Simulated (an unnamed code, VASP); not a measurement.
# Cu2As (P4/nmm) in two plane-wave programs, part 2 of 2

One calculation is typed for both programs; each brings its own data sets. How far apart do they land? The cell is taken from a series of runs on this material, whose earlier steps may have relaxed, scaled, displaced or heated it; both programs get it as it stands.

VASP 6.6.1 and the unnamed code.

So far: The structure; the unnamed code: relaxation of cell and atoms, r2SCAN.

## 3. VASP: relaxation of cell and atoms, r2SCAN

Level of this step: r2SCAN; plane waves and PAW (Cu, As) (VASP).

The same cell, functional, mesh and smearing now go to VASP, with its own data sets.

Lines of VASP's logs that name or quote its potential files are left out.

File INCAR:

```
SYSTEM = Cu2As
PREC = Accurate
ENCUT = 660
EDIFF = 1E-07
NELM = 120
ISMEAR = -1
SIGMA = 0.05
LREAL = .FALSE.
ALGO = Normal
METAGGA = R2SCAN
LASPH = .TRUE.
NBANDS = 33
LORBIT = 11
LWAVE = .FALSE.
LCHARG = .FALSE.
ISIF = 3
IBRION = 2
NSW = 80
EDIFFG = -0.005
GGA_COMPAT = .FALSE.
NELMIN = 4
LMIXTAU = .TRUE.
KPAR = 2
```

File POSCAR:

```
Cu2As
1.0
    3.7735670000      0.0000000000      0.0000000000
    0.0000000000      3.7735670000      0.0000000000
    0.0000000000      0.0000000000      5.8793780000
Cu As
4 2
Direct
    0.4999998675      0.4999998675      0.0000000000
    0.0000000000      0.0000000000      0.0000000000
    0.4999998675      0.0000000000      0.2999563899
    0.0000000000      0.4999998675      0.7000437801
    0.4999998675      0.0000000000      0.7130104579
    0.0000000000      0.4999998675      0.2869895421
```

File KPOINTS:

```
Automatic mesh
0
Gamma
10 10 7
0 0 0
```

PAW data sets: Cu and As (PBE family, release 64).

Launch:

```bash
mpirun -np 2 vasp_std
```

Numbers of over 12 decimals in the logs are rounded to 6 here.

The program printed:

```text
[banner, memory and clock lines left out]
running    2 mpi-ranks, on    1 nodes
 distrk:  each k-point on    1 cores,    2 groups
 distr:  one band on    1 cores,    1 groups

 POSCAR found type information on POSCAR CuAs
 POSCAR found :  2 types and       6 ions
|                                                                             |
|               ----> ADVICE to this user running VASP <----                  |
|                                                                             |
|     You enforced a specific xc type in the INCAR file but a different       |
|     [... a line on the potential file left out ...]
|     I HOPE YOU KNOW WHAT YOU ARE DOING!                                     |
|                                                                             |

 LDA part: xc-table for (None), standard interpolation
 POSCAR, INCAR and KPOINTS ok, starting setup
 FFT: planning ... GRIDC
 FFT: planning ... GRID_SOFT
 FFT: planning ... GRID
 WAVECAR not read
 entering main loop
       N       E                     dE             d eps       ncg     rms          rms(c)
DAV:   1     0.435634952580E+03    0.43563E+03   -0.29020E+04  5568   0.301E+03
DAV:   2    -0.290513175234E+02   -0.46469E+03   -0.45481E+03  5544   0.500E+02
DAV:   3    -0.820688358927E+02   -0.53018E+02   -0.51247E+02  6667   0.213E+02
DAV:   4    -0.843026210739E+02   -0.22338E+01   -0.22091E+01  8758   0.462E+01
DAV:   5    -0.843234516915E+02   -0.20831E-01   -0.20814E-01  8570   0.503E+00    0.164E+01
DAV:   6    -0.781425727413E+02    0.61809E+01   -0.70911E+01  6329   0.184E+02    0.119E+01
DAV:   7    -0.723274660441E+02    0.58151E+01   -0.13358E+01  6538   0.985E+01    0.330E+00
DAV:   8    -0.725736987085E+02   -0.24623E+00   -0.21903E+00  7535   0.391E+01    0.175E+00
DAV:   9    -0.727069922419E+02   -0.13329E+00   -0.14318E+00  7140   0.251E+01    0.216E+00
DAV:  10    -0.726760039578E+02    0.30988E-01   -0.18370E-01  7538   0.824E+00    0.144E+00
DAV:  11    -0.727077273526E+02   -0.31723E-01   -0.16440E-01  7647   0.713E+00    0.512E-01
DAV:  12    -0.726935681573E+02    0.14159E-01   -0.69392E-02  8869   0.539E+00    0.213E-01
DAV:  13    -0.727131048815E+02   -0.19537E-01   -0.31775E-02  6998   0.183E+00    0.209E-01
DAV:  14    -0.727114687627E+02    0.16361E-02   -0.16656E-03  8112   0.452E-01    0.188E-01
DAV:  15    -0.727117675606E+02   -0.29880E-03   -0.49419E-04  7954   0.317E-01    0.141E-01
DAV:  16    -0.727119275253E+02   -0.15996E-03   -0.18572E-03  8827   0.696E-01    0.390E-02
DAV:  17    -0.727120786290E+02   -0.15110E-03   -0.47073E-04  8704   0.231E-01    0.198E-02
DAV:  18    -0.727121864351E+02   -0.10781E-03   -0.54120E-05  6718   0.904E-02    0.133E-02
DAV:  19    -0.727122124564E+02   -0.26021E-04   -0.25432E-05  8448   0.825E-02    0.366E-03
DAV:  20    -0.727122128650E+02   -0.40864E-06   -0.50228E-06  7863   0.269E-02    0.310E-03
DAV:  21    -0.727122134692E+02   -0.60413E-06   -0.36581E-07  5159   0.102E-02    0.174E-03
DAV:  22    -0.727122129155E+02    0.55365E-06   -0.46770E-07  5575   0.110E-02    0.108E-03
DAV:  23    -0.727122125826E+02    0.33296E-06   -0.37342E-07  4440   0.879E-03    0.563E-04
DAV:  24    -0.727122126045E+02   -0.21937E-07   -0.43153E-08  2938   0.282E-03
   1 F= -.72712213E+02 E0= -.72705227E+02  d E =-.727122E+02
[...]
2 F= -.72712699E+02 E0= -.72705729E+02  d E =-.485919E-03
[...]
3 F= -.72712697E+02 E0= -.72705727E+02  d E =-.484430E-03
[...]
4 F= -.72712979E+02 E0= -.72706058E+02  d E =-.281739E-03
[...]
5 F= -.72713114E+02 E0= -.72706258E+02  d E =-.416471E-03
[...]
6 F= -.72713164E+02 E0= -.72706306E+02  d E =-.505193E-04
[...]
7 F= -.72713167E+02 E0= -.72706309E+02  d E =-.535169E-04
 curvature:  -0.93 expect dE=-0.429E-04 dE for cont linesearch -0.456E-06
 trial: gam= 0.70264 g(F)=  0.811E-05 g(S)=  0.381E-04 ort = 0.652E-05 (trialstep = 0.115E+01)
 search vector abs. value=  0.981E-04
 bond charge predicted
       N       E                     dE             d eps       ncg     rms          rms(c)
DAV:   1    -0.727134566751E+02   -0.28967E-03   -0.34789E-02  8317   0.170E+00    0.146E-01
DAV:   2    -0.727132765289E+02    0.18015E-03   -0.32330E-03  6538   0.125E+00    0.643E-02
DAV:   3    -0.727131975475E+02    0.78981E-04   -0.63119E-04  6446   0.632E-01    0.285E-02
DAV:   4    -0.727132021901E+02   -0.46426E-05   -0.97914E-05  8003   0.371E-01    0.208E-02
DAV:   5    -0.727131994800E+02    0.27101E-05   -0.20384E-05  8290   0.228E-01    0.687E-03
DAV:   6    -0.727132002124E+02   -0.73243E-06   -0.70229E-06  9486   0.689E-02    0.286E-03
DAV:   7    -0.727132020515E+02   -0.18391E-05   -0.22827E-06  8580   0.431E-02    0.936E-04
DAV:   8    -0.727132022091E+02   -0.15755E-06   -0.27883E-07  4330   0.980E-03    0.424E-04
DAV:   9    -0.727132018311E+02    0.37793E-06   -0.10459E-07  3431   0.412E-03    0.296E-04
DAV:  10    -0.727132019881E+02   -0.15700E-06   -0.70355E-08  2933   0.372E-03    0.143E-04
DAV:  11    -0.727132019827E+02    0.54033E-08   -0.12925E-08  2795   0.163E-03
   8 F= -.72713202E+02 E0= -.72706338E+02  d E =-.349604E-04
 trial-energy change:   -0.000035  1 .order   -0.000039   -0.000058   -0.000021
 step:   1.7774(harm=  1.7774)  dis= 0.00244  next Energy=   -72.713212 (dE=-0.451E-04)
 reached required accuracy - stopping structural energy minimisation
```

OUTCAR, selected parts (step 3):

```text
ion  position               nearest neighbor table
   1  0.500  0.500  0.000-   5 2.53   6 2.53   6 2.53   5 2.53   4 2.58   3 2.58   4 2.58   3 2.58
                             2 2.67   2 2.67   2 2.67   2 2.67
   2  0.000  0.000  0.000-   5 2.53   6 2.53   6 2.53   5 2.53   4 2.58   3 2.58   4 2.58   3 2.58
                             1 2.67   1 2.67   1 2.67   1 2.67
   3  0.500  0.000  0.300-   5 2.43   2 2.58   1 2.58   2 2.58   1 2.58   6 2.67   6 2.67   6 2.67
                             6 2.67
   4  0.000  0.500  0.700-   6 2.43   2 2.58   1 2.58   2 2.58   1 2.58   5 2.67   5 2.67   5 2.67
                             5 2.67
   5  0.500  0.000  0.713-   3 2.43   2 2.53   1 2.53   2 2.53   1 2.53   4 2.67   4 2.67   4 2.67
                             4 2.67
   6  0.000  0.500  0.287-   4 2.43   2 2.53   1 2.53   2 2.53   1 2.53   3 2.67   3 2.67   3 2.67
                             3 2.67

  LATTYP: Found a simple tetragonal cell.
 ALAT       =     3.7735670000
 C/A-ratio  =     1.5580425629

 Subroutine GETGRP returns: Found 16 space group operations
 (whereof  8 operations were pure point group operations)

The static configuration has the point symmetry D_2d.
 The point group associated with its full space group is D_4h.

 Found     84 irreducible k-points:

   k-points           NKPTS =     84   k-points in BZ     NKDIM =     84   number of bands    NBANDS=     33

   dimension x,y,z NGX =    32 NGY =   32 NGZ =   50
   dimension x,y,z NGXF=    64 NGYF=   64 NGZF=  100

   ENCUT  =  660.0 eV  48.51 Ry    6.96 a.u.   7.90  7.90 12.32*2*pi/ulx,y,z

   NELECT =      54.0000    total number of electrons

 k-points in reciprocal lattice and weights: Automatic mesh
   0.00000000  0.00000000  0.00000000       0.001
   0.10000000  0.00000000  0.00000000       0.006
   0.20000000  0.00000000  0.00000000       0.006
   0.30000000  0.00000000  0.00000000       0.006
   0.40000000  0.00000000  0.00000000       0.006
   0.50000000  0.00000000  0.00000000       0.003
   0.10000000  0.10000000  0.00000000       0.006
   0.20000000  0.10000000  0.00000000       0.011
   0.30000000  0.10000000  0.00000000       0.011
[...]
0.50000000  0.40000000  0.42857143       0.011
   0.50000000  0.50000000  0.42857143       0.003

 average (electrostatic) potential at core
       1 -70.0371       2 -70.0371       3 -69.5963       4 -69.5963       5 -52.2357
       6 -52.2357

 E-fermi :   7.2469

 k-point     1 :       0.0000    0.0000    0.0000
  band No.  band energies     occupation
    ...
     22       4.7356      2.00000
     23       4.8353      2.00000
     24       4.8353      2.00000
     25       4.8734      2.00000
     26       6.5932      2.00000
     27       8.1666      0.00000
     28       8.1666      0.00000
     29       8.4781      0.00000
     30       9.9041      0.00000
     31      11.6106      0.00000
    ...

 k-point     2 :       0.1000    0.0000    0.0000
  band No.  band energies     occupation
    ...
     23       4.7494      2.00000
     24       4.7806      2.00000
     25       5.2114      2.00000
     26       6.9549      1.99420
     27       7.2040      1.40430
     28       8.2612      0.00000
     29       9.4446      0.00000
     30       9.8615      0.00000
     31      11.8502      0.00000
     32      12.8355      0.00000
    ...

 k-point     3 :       0.2000    0.0000    0.0000
  band No.  band energies     occupation
    ...
     23       4.7263      2.00000
     24       4.8731      2.00000
     25       5.8515      2.00000
     26       6.3520      2.00000
     27       7.0753      1.93734
     28       8.5018      0.00000
     29       9.8657      0.00000
     30      10.3521      0.00000
     31      12.1220      0.00000
     32      13.4809      0.00000
    ...

  Total       -0.0150439     -0.0150439      0.0256167      0.0000000     -0.0000000      0.0000000
  in kB       -0.2869743     -0.2869743      0.4886575      0.0000000     -0.0000000      0.0000000
  external PRESSURE =      -0.0284304 kB  Pullay stress =       0.0000000 kB

  energy-cutoff  :      660.00
  volume of cell :       83.99
      direct lattice vectors                 reciprocal lattice vectors
     3.781455154  0.000000000  0.000000000     0.264448462  0.000000000  0.000000000
     0.000000000  3.781455154 -0.000000000     0.000000000  0.264448462 -0.000000000
     0.000000000  0.000000000  5.873695562     0.000000000  0.000000000  0.170250567

 POSITION                                       TOTAL-FORCE (eV/Angst)
 -----------------------------------------------------------------------------------
      1.89073      1.89073      5.87370        -0.000000      0.000000      0.000000
      0.00000      3.78146      5.87370         0.000000      0.000000      0.000000
      1.89073      0.00000      1.77108        -0.000000      0.000000      0.002951
      0.00000      1.89073      4.10261        -0.000000     -0.000000     -0.002951
      1.89073      0.00000      4.19638         0.000000     -0.000000     -0.000801
      3.78146      1.89073      1.67731        -0.000000      0.000000      0.000801
 -----------------------------------------------------------------------------------
    total drift:                               -0.000031      0.000234     -0.000127

  FREE ENERGIE OF THE ION-ELECTRON SYSTEM (eV)
  ---------------------------------------------------
  free  energy   TOTEN  =       -72.7132019827 eV

  energy  without entropy=      -72.6994747186  energy(sigma->0) =      -72.70633835

 reached required accuracy - stopping structural energy minimisation

 total charge
# of ion       s       p       d       tot
------------------------------------------
    1        0.414   0.449   9.213  10.076
    2        0.414   0.449   9.213  10.076
    3        0.395   0.354   9.245   9.994
    4        0.395   0.354   9.245   9.994
    5        1.235   1.488   0.065   2.787
    6        1.235   1.488   0.065   2.787
--------------------------------------------------
tot          4.089   4.581  37.045  45.714

[... 3 further parts left out ...]
```

## 4. Comparison

Known differences besides the potentials themselves: VASP keeps PBE cores, the unnamed code makes them for the functional; the data sets hold 106 valence electrons in the unnamed code (on its PAW soft_1 files) and 54 in VASP; the cutoff is 500 eV in the unnamed code and 660 eV in VASP; the unnamed code adds a Pulay correction to the stress that steers its cell, VASP none. Total energies have different zeros and are not compared.

Both answers:

```
                                         quantity  unnamed  VASP  difference
                                      volume (Å³)   83.93  83.99     -0.07 %
edge a after relaxation, in the typed setting (Å)   3.781  3.781     -0.01 %
edge c after relaxation, in the typed setting (Å)   5.870  5.874     -0.07 %
```

## 5. What came out

```
difference in volume (relaxation of cell and atoms, r2SCAN) : -0.075 %
```

**Reading.** The difference in volume is -0.075 % (relaxation of cell and atoms, r2SCAN), within the 1.2 % picked in this series as the mark of a large difference, as far as the stopping tolerances let one tell. The data sets hold unlike numbers of valence electrons (106 in the unnamed code and 54 in VASP), so part of the differences may come from the potentials. How closely two codes agree says nothing of how well the functional describes the real material.

[Lines on the potential files, build, host, timing and source positions are cut from VASP's logs without a mark.]

[Logs are printed without paths, hosts, clocks, repeated set-up lines and the standing remarks that a program may print on its own settings, such as how far it seeks lower states.]

[Hosts, paths, dates, database ids (printed as entryN), source tags and the programs' standing remarks are cut or masked in the printed files.]

[VASP runs that did not converge can be left out without a line of their own.]
